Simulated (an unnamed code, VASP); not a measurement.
## RbMgF3: VASP beside the unnamed code

Aim: how closely do two programs agree when they are given the same cell, functional and k mesh?

Method: plane waves, with VASP 6.6.1 beside it; single point at LDA, in the unnamed code.

**1. The structure**

It takes space group Pm-3m (No. 221, cubic). The conventional cell has a = 4.057 Å, b = 4.057 Å, c = 4.057 Å, α = 90.00°, β = 90.00°, γ = 90.00°. Nearest to Rb lie 12 F at 2.87 Å. Nearest to Mg lie 6 F at 2.03 Å. F has 2 Mg at 2.03 Å and 4 Rb at 2.87 Å nearest. Farther neighbours and most contacts between anions are not listed.

Coordinates:

```cif
data_structure
_symmetry_space_group_name_H-M 'Pm-3m'
_symmetry_Int_Tables_number 221
_cell_length_a 4.0569
_cell_length_b 4.0569
_cell_length_c 4.0569
_cell_angle_alpha 90.000
_cell_angle_beta 90.000
_cell_angle_gamma 90.000
_cell_volume 66.77
loop_
_atom_site_label
_atom_site_type_symbol
_atom_site_symmetry_multiplicity
_atom_site_Wyckoff_symbol
_atom_site_fract_x
_atom_site_fract_y
_atom_site_fract_z
_atom_site_occupancy
Rb1 Rb 1 a 0.00000 0.00000 0.00000 1
Mg1 Mg 1 b 0.50000 0.50000 0.50000 1
F1 F 3 c 0.50000 0.50000 0.00000 1
```

**2. VASP: single point, LDA**

With cell and atoms fixed, the geometry can't cause a difference; cores, projectors, grids and the points listed under the comparison can.

Lines of VASP's logs that name or quote its potential files are left out.

The input, INCAR:

```
SYSTEM = RbMgF3
PREC = Accurate
ENCUT = 520
EDIFF = 1E-07
NELM = 100
ISMEAR = 0
SIGMA = 0.01
LREAL = .FALSE.
ALGO = Normal
GGA = CA
NBANDS = 22
LORBIT = 11
LWAVE = .FALSE.
LCHARG = .FALSE.
KPAR = 2
```

The input, POSCAR:

```
RbMgF3
1.0
    4.0569340000      0.0000000000      0.0000000000
    0.0000000000      4.0569340000      0.0000000000
    0.0000000000      0.0000000000      4.0569340000
Rb Mg F
1 1 3
Direct
    0.0000000000      0.0000000000      0.0000000000
    0.5000000000      0.5000000000      0.5000000000
    0.5000000000      0.5000000000      0.0000000000
    0.5000000000      0.0000000000      0.5000000000
    0.0000000000      0.5000000000      0.5000000000
```

The input, KPOINTS:

```
Automatic mesh
0
Gamma
5 5 5
0 0 0
```

The projector-augmented-wave data sets are Rb_sv, Mg and F (PBE family, release 64).

On the command line:

```bash
mpirun -np 2 vasp_std
```

Numbers of over 12 decimals in the logs are rounded to 6 here.

Log:

```text
[banner, memory and clock lines left out]
running    2 mpi-ranks, on    1 nodes
 distrk:  each k-point on    1 cores,    2 groups
 distr:  one band on    1 cores,    1 groups

 POSCAR found type information on POSCAR RbMgF
 POSCAR found :  3 types and       5 ions
|                                                                             |
|               ----> ADVICE to this user running VASP <----                  |
|                                                                             |
|     You enforced a specific xc type in the INCAR file but a different       |
|     [... a line on the potential file left out ...]
|     I HOPE YOU KNOW WHAT YOU ARE DOING!                                     |
|                                                                             |

 LDA part: xc-table for (Slater(with rela. corr.)+CA(PZ))
 , standard interpolation
 POSCAR, INCAR and KPOINTS ok, starting setup
 FFT: planning ... GRIDC
 FFT: planning ... GRID_SOFT
 FFT: planning ... GRID
 WAVECAR not read
 entering main loop
       N       E                     dE             d eps       ncg     rms          rms(c)
DAV:   1     0.183821884237E+03    0.18382E+03   -0.17822E+04   440   0.140E+03
DAV:   2    -0.189854493754E+02   -0.20281E+03   -0.19631E+03   570   0.307E+02
DAV:   3    -0.285291544481E+02   -0.95437E+01   -0.95099E+01   564   0.645E+01
DAV:   4    -0.287304222409E+02   -0.20127E+00   -0.20114E+00   624   0.834E+00
DAV:   5    -0.287357475879E+02   -0.53253E-02   -0.53253E-02   590   0.841E-01    0.805E+00
DAV:   6    -0.269007822566E+02    0.18350E+01   -0.62061E+00   500   0.220E+01    0.443E+00
DAV:   7    -0.268650608080E+02    0.35721E-01   -0.44201E-01   580   0.414E+00    0.233E+00
DAV:   8    -0.268291791797E+02    0.35882E-01   -0.63551E-02   512   0.235E+00    0.519E-01
DAV:   9    -0.268254965747E+02    0.36826E-02   -0.97477E-03   536   0.743E-01    0.134E-01
DAV:  10    -0.268255979046E+02   -0.10133E-03   -0.82020E-04   556   0.197E-01    0.339E-02
DAV:  11    -0.268255900604E+02    0.78441E-05   -0.24820E-05   548   0.392E-02    0.179E-02
DAV:  12    -0.268255900927E+02   -0.32272E-07   -0.43535E-06   536   0.144E-02    0.306E-03
DAV:  13    -0.268255899335E+02    0.15925E-06   -0.73337E-07   542   0.581E-03    0.100E-03
DAV:  14    -0.268255899217E+02    0.11721E-07   -0.37037E-08   286   0.136E-03
   1 F= -.26825590E+02 E0= -.26825590E+02  d E =-.186325E-25
```

OUTCAR, selected parts (step 2):

```text
ion  position               nearest neighbor table
   1  0.000  0.000  0.000-   3 2.87   4 2.87   5 2.87   4 2.87   5 2.87   3 2.87   5 2.87   5 2.87
                             3 2.87   4 2.87   4 2.87   3 2.87   2 3.51   2 3.51   2 3.51   2 3.51
   2  0.500  0.500  0.500-   3 2.03   4 2.03   5 2.03   3 2.03   4 2.03   5 2.03   1 3.51   1 3.51
                             1 3.51   1 3.51   1 3.51   1 3.51   1 3.51   1 3.51
   3  0.500  0.500  0.000-   2 2.03   2 2.03   1 2.87   1 2.87   1 2.87   1 2.87
   4  0.500  0.000  0.500-   2 2.03   2 2.03   1 2.87   1 2.87   1 2.87   1 2.87
   5  0.000  0.500  0.500-   2 2.03   2 2.03   1 2.87   1 2.87   1 2.87   1 2.87

  LATTYP: Found a simple cubic cell.
 ALAT       =     4.0569340000

 Subroutine GETGRP returns: Found 48 space group operations
 (whereof 48 operations were pure point group operations)

The static configuration has the point symmetry O_h .

 Found     10 irreducible k-points:

   k-points           NKPTS =     10   k-points in BZ     NKDIM =     10   number of bands    NBANDS=     22

   dimension x,y,z NGX =    30 NGY =   30 NGZ =   30
   dimension x,y,z NGXF=    60 NGYF=   60 NGZF=   60

   ENCUT  =  520.0 eV  38.22 Ry    6.18 a.u.   7.54  7.54  7.54*2*pi/ulx,y,z

   NELECT =      32.0000    total number of electrons

 k-points in reciprocal lattice and weights: Automatic mesh
   0.00000000  0.00000000  0.00000000       0.008
   0.20000000  0.00000000  0.00000000       0.048
   0.40000000  0.00000000  0.00000000       0.048
   0.20000000  0.20000000  0.00000000       0.096
   0.40000000  0.20000000  0.00000000       0.192
   0.40000000  0.40000000  0.00000000       0.096
   0.20000000  0.20000000  0.20000000       0.064
   0.40000000  0.20000000  0.20000000       0.192
   0.40000000  0.40000000  0.20000000       0.192
   0.40000000  0.40000000  0.40000000       0.064

 average (electrostatic) potential at core
       1 -35.6685       2 -37.9141       3 -77.2362       4 -77.2362       5 -77.2362

 E-fermi :  -1.9126

 k-point     1 :       0.0000    0.0000    0.0000
  band No.  band energies     occupation
    ...
     12      -2.5281      2.00000
     13      -2.5281      2.00000
     14      -2.0885      2.00000
     15      -2.0885      2.00000
     16      -2.0885      2.00000
     17       5.0896      0.00000
     18       7.6046      0.00000
     19       7.6046      0.00000
     20      10.3131      0.00000
     21      10.3131      0.00000
    ...

 k-point     2 :       0.2000    0.0000    0.0000
  band No.  band energies     occupation
    ...
     12      -2.5939      2.00000
     13      -2.5939      2.00000
     14      -2.4772      2.00000
     15      -2.1822      2.00000
     16      -2.1822      2.00000
     17       5.8089      0.00000
     18       7.9892      0.00000
     19       8.1643      0.00000
     20      10.5221      0.00000
     21      10.5221      0.00000
    ...

 k-point     3 :       0.4000    0.0000    0.0000
  band No.  band energies     occupation
    ...
     12      -2.7712      2.00000
     13      -2.6144      2.00000
     14      -2.6144      2.00000
     15      -2.3893      2.00000
     16      -2.3893      2.00000
     17       7.3375      0.00000
     18       8.6475      0.00000
     19       8.6739      0.00000
     20      10.8438      0.00000
     21      10.8438      0.00000
    ...

  Total       -1.8453741     -1.8453741     -1.8453741     -0.0000000      0.0000000     -0.0000000
  in kB      -44.2793428    -44.2793428    -44.2793428     -0.0000000      0.0000000     -0.0000000
  external PRESSURE =     -44.2793428 kB  Pullay stress =       0.0000000 kB

  energy-cutoff  :      520.00
  volume of cell :       66.77
      direct lattice vectors                 reciprocal lattice vectors
     4.056934000  0.000000000  0.000000000     0.246491562  0.000000000  0.000000000
     0.000000000  4.056934000  0.000000000     0.000000000  0.246491562  0.000000000
     0.000000000  0.000000000  4.056934000     0.000000000  0.000000000  0.246491562

 POSITION                                       TOTAL-FORCE (eV/Angst)
 -----------------------------------------------------------------------------------
      0.00000      0.00000      0.00000         0.000000      0.000000      0.000000
      2.02847      2.02847      2.02847         0.000000      0.000000      0.000000
      2.02847      2.02847      0.00000         0.000000      0.000000      0.000000
      2.02847      0.00000      2.02847         0.000000      0.000000      0.000000
      0.00000      2.02847      2.02847         0.000000      0.000000      0.000000
 -----------------------------------------------------------------------------------
    total drift:                                0.000000      0.000000     -0.000000

  FREE ENERGIE OF THE ION-ELECTRON SYSTEM (eV)
  ---------------------------------------------------
  free  energy   TOTEN  =       -26.8255899217 eV

  energy  without entropy=      -26.8255899217  energy(sigma->0) =      -26.82558992

 total charge
# of ion       s       p       d       tot
------------------------------------------
    1        1.936   5.370   0.033   7.338
    2        0.122   0.150   0.072   0.344
    3        1.721   4.371   0.000   6.092
    4        1.721   4.371   0.000   6.092
    5        1.721   4.371   0.000   6.092
--------------------------------------------------
tot          7.220  18.633   0.105  25.958

[... 3 further parts left out ...]
```

The gap is read on the k-mesh alone, so it is an upper bound where the band edges lie off the mesh. The PAW data sets were made with PBE, though LDA sets exist; this is a small mismatch.

**3. The unnamed code: single point, LDA**

The unnamed code runs on its default PAW (the set named soft_2) files.

The same cell, functional (in two slightly different forms), mesh and smearing now go to the unnamed code, which takes its cutoff from its data sets.

The input, input.yaml:

```yaml
crystal:
  lattice:
    - [4.056934, 0.0, 0.0]
    - [0.0, 4.056934, 0.0]
    - [0.0, 0.0, 4.056934]
  atoms:
    - { symbol: Rb, position: [0.0, 0.0, 0.0] }
    - { symbol: Mg, position: [0.5, 0.5, 0.5] }
    - { symbol: F, position: [0.5, 0.5, 0.0] }
    - { symbol: F, position: [0.5, 0.0, 0.5] }
    - { symbol: F, position: [0.0, 0.5, 0.5] }
hamiltonian:
  xc: lda
  pseudopotentials: { kind: paw }
kpoints:
  mp_grid: { grid: [5, 5, 5] }
scf:
  occupations: { method: gaussian, width: 0.01 }
  n_extra_bands: 5
output:
  forces: true
  stress: true
  eigenvalues: true
  write_density: true
  write_potential: true
  elf: true
  volumetric_format: npy
```

On the command line:

```bash
dft run input.yaml --threads 2 --pin off --max-ram 4608MiB --backend cpu --events-out ev --progress --plain --runs-dir out
```

Log:

```text
scf.n_extra_bands = 5 over 20 filled bands (N_el = 40.0): the run solves 25 bands
Engine: dft, aarch64-unknown-linux-gnu
Pseudopotentials: kind: paw
Pseudopotential: Rb, paw, valence charge 9, recommended cutoff 420 eV (normal), Rb.paw
Pseudopotential: Mg, paw, valence charge 10, recommended cutoff 420 eV (normal), Mg.paw
Pseudopotential: F, paw, valence charge 7, recommended cutoff 420 eV (normal), F.paw
Functional definition: SPW92
  exchange = slater_x
  correlation = pw_c
Crystal: 5 atoms, lattice volume = 66.772 Å³
Basis set: ecut = 420 eV, 1309 PW (Γ)
Bands: 25, of which v1, the nominal top of the filled ones, is band 20 counted from 1 (19 counted from 0)
Symmetry: 48 space group operations
Space group: Pm-3m (ITA 221), of the structure as read, at distance tolerance 4.1e-5 Å
k-points: 10 of 125
Non-local potential: Rb, projectors of the file, l = 0: 3, l = 1: 2, l = 2: 2
Non-local potential: Mg, projectors of the file, l = 0: 3, l = 1: 2, l = 2: 1
Non-local potential: F, projectors of the file, l = 0: 2, l = 1: 2, l = 2: 1
PAW form: soft (Blöchl's): semilocal exchange-correlation on the pseudo side does not see the compensation charge
PAW frozen core: Rb, regenerated for the run's functional, and the local potential with it (the file was generated under x = pbe(κ = 0.804, μ = 0.219515), c = pbe(β = 0.066725))
PAW frozen core: Mg, regenerated for the run's functional, and the local potential with it (the file was generated under x = pbe(κ = 0.804, μ = 0.219515), c = pbe(β = 0.066725))
PAW frozen core: F, regenerated for the run's functional, and the local potential with it (the file was generated under x = pbe(κ = 0.804, μ = 0.219515), c = pbe(β = 0.066725))
PAW one-centre angular grid: Rb, 110 points (default); XC on 64 Gauss nodes
PAW one-centre angular grid: Mg, 110 points (default); XC on 64 Gauss nodes
PAW one-centre angular grid: F, 110 points (default); XC on 64 Gauss nodes
Initial density: superposition of atomic densities (neutral atoms: chi_scale 0, normalization atom), corrected by the library's trained network
Initial wavefunctions: pseudopotential atomic-orbital guess
Functional: x = slater, c = lda
SCF iter   1: F=—  HF=-7462.025048 eV  |F-HF|=—  |Δ(HF+E_count)|=         —  Δρ=1.95e-2  dr2=1.75e-1  ethr=1.77e-3  ⟨swp⟩=6.6  Hψ=1277  notcnv=0
preconditioner: auto → Resta (q_TF=auto, 2.505 Å⁻¹)  ε∞=3.0  [insulator: Δε(μ)=6.811 eV  Ē_g=17.963 eV  σ=0.010 eV  W_gap=1.00  n_scr=18 (ndim 8)  ℏωp=25.7 eV  f_vac=0.021  D(μ)=0.00/eV (n_scr^D=0)  ε∞_Penn≈3.0]
SCF iter   2: F=—  HF=-7461.970762 eV  |F-HF|=—  |Δ(HF+E_count)|=   5.43e-2  Δρ=5.11e-3  dr2=5.04e-3  ethr=4.39e-4  ⟨swp⟩=2.1  Hψ=495  notcnv=0  defer=9
SCF iter   3: F=—  HF=-7461.968985 eV  |F-HF|=—  |Δ(HF+E_count)|=   1.78e-3  Δρ=2.06e-3  dr2=1.54e-3  ethr=1.26e-5  ⟨swp⟩=2.1  Hψ=454  notcnv=0  defer=10
SCF iter   4: F=—  HF=-7461.968646 eV  |F-HF|=—  |Δ(HF+E_count)|=   3.39e-4  Δρ=8.28e-4  dr2=2.23e-4  ethr=3.86e-6  ⟨swp⟩=1.0  Hψ=240  notcnv=0  defer=10
SCF iter   5: F=—  HF=-7461.968570 eV  |F-HF|=—  |Δ(HF+E_count)|=   7.58e-5  Δρ=1.55e-4  dr2=8.15e-6  ethr=5.58e-7  ⟨swp⟩=2.0  Hψ=280  notcnv=0  defer=10
SCF iter   6: F=—  HF=-7461.968575 eV  |F-HF|=—  |Δ(HF+E_count)|=   4.92e-6  Δρ=1.22e-5  dr2=6.56e-8  ethr=2.50e-10  ⟨swp⟩=12.8  Hψ=2110  notcnv=0
SCF iter   7: F=-7461.968575 eV  HF=-7461.968575 eV  |F-HF|=5.28e-10  |Δ(HF+E_count)|=   2.09e-9  Δρ=1.67e-6  dr2=2.23e-9  ethr=1.64e-10  ⟨swp⟩=6.4  Hψ=1500  notcnv=0
SCF 1 converged in 7 iterations: F = -7461.968575 eV  dr2 = 2.23e-9
  greatest PAW one-centre occupation: 1.000 electrons in one spin orbital (limit 2), on the Mg atom at site 1 (counted from 0), in its partial waves of l = 0
SCF converged after 7 iterations
Free energy (F): -7461.968575 eV
Harris-Foulkes:  -7461.968575 eV  (|F-HF|=5.28e-10)
Internal energy: -7461.968575 eV  (E = F + TS)
E sigma→0 (E₀):  -7461.968575 eV
Fermi energy:    6.323999 eV
--- Per-component energies (eV) ---
  E_band       = -468.353335
  E_kinetic    = 889.626283
  E_local      = -3744.726037  (includes V_loc(G=0)·N_el)
  E_nonlocal   = 500.402408
  E_hartree    = 1318.396713
  E_xc         = -394.814451
  E_vxc        = -480.625191  (∫ρ·V_xc dr)
  E_paw        = -3357.637554  (= ΣΔE_a)
  E_vpaw       = -269.832867  (= ΣTr[D̂ρ^β])
  E_aug_tail   = 0.006205  (compensation charges beyond the density's cutoff)
  E_ewald      = -2673.983636
  E_core_change = 0.761494  (= ΣΔE_core)
  E_smearing   = -0.000000  (= −TS)
  E_closure    = 0.000000  (closes the sum)
  Σ components = -7461.968575   (vs F -7461.968575, Δ=0.00e0)
--- Forces (eV/Å), atoms counted from 1 ---
  atom   1  Rb    -0.00000000     0.00000000     0.00000000
  atom   2  Mg     0.00000000    -0.00000000     0.00000000
  atom   3  F      0.00000000     0.00000000    -0.00000000
  atom   4  F      0.00000000    -0.00000000     0.00000000
  atom   5  F      0.00000000    -0.00000000     0.00000000
  max |Σ_I F_I| component: 1.58e-28 eV/Å
--- Stress (GPa, compression-positive) ---
       -4.256940      -0.000000       0.000000
        0.000000      -4.256940       0.000000
        0.000000       0.000000      -4.256940
  P = ⅓ Tr σ = -4.2569 GPa (-42.569 kbar)
--- Band table (eV; the first three rows and the last of 10) ---
  k-point 0: bands = [... 16 lower, 2.2402, 2.6813, 2.6813, 2.6813, 9.8639, 12.4081, 12.4081, 15.1176, ... 1 higher]
  k-point 1: bands = [... 16 lower, 2.1755, 2.2941, 2.5881, 2.5881, 10.5821, 12.7906, 12.9632, 15.3228, ... 1 higher]
  k-point 2: bands = [... 16 lower, 2.1561, 2.1561, 2.3825, 2.3825, 12.1111, 13.4275, 13.4726, 15.6378, ... 1 higher]
  k-point 9: bands = [... 16 lower, 1.8306, 2.7318, 2.7318, 2.7841, 12.9016, 13.1599, 13.1599, 16.5130, ... 1 higher]
```

It took 1.7 s on 2 threads of Arm Neoverse V1, shared host; peak memory 0.29 GiB.

The run ends at a pressure of -4.26 GPa.

**4. Side by side**

Known differences besides the potentials themselves: the two LDA forms differ slightly; the data sets hold 40 valence electrons in the unnamed code (default PAW (the set named soft_2) files) and 32 in VASP; the cutoff is 420 eV in the unnamed code and 520 eV in VASP; the unnamed code makes its cores anew for this functional, VASP keeps those of its PBE data sets; VASP's log shows a relativistic correction to its local exchange, the unnamed code's none. Total energies have different zeros and are not compared.

The two programs side by side:

```csv
quantity,unnamed code,VASP,difference
pressure (GPa),-4.26,-4.43,+0.17
pressure without the unnamed code's Pulay correction (GPa),-4.99,-4.43,-0.56
gap on the k mesh (eV),7.080,7.074,+0.006
```

A gap on the mesh is an upper bound, since the band edges may lie between its points. The unnamed code's pressure holds a Pulay correction of 0.73 GPa; VASP's holds none.

**5. Results**

| Quantity | Value |
| --- | --- |
| difference in gap on the k mesh (single point, LDA) | 0.0060 eV |

What this shows: The difference in gap on the k mesh is 0.0060 eV (single point, LDA), within the 0.08 eV picked in this series as the mark of a large difference. Such differences can come from data sets, numerical settings and the points named under the comparisons, not from the functional's error against experiment.

[Lines on the potential files, build, host, timing and source positions are cut from VASP's logs without a mark.]

[Logs are printed without paths, hosts, clocks, repeated set-up lines and the standing remarks that a program may print on its own settings, such as how far it seeks lower states.]

[Hosts, paths, dates, database ids (printed as entryN), source tags and the programs' standing remarks are cut or masked in the printed files.]

[VASP's PBE data sets in a run with another functional are called a small mismatch above; for pressures it isn't always small: they can move by 1 GPa and more.]
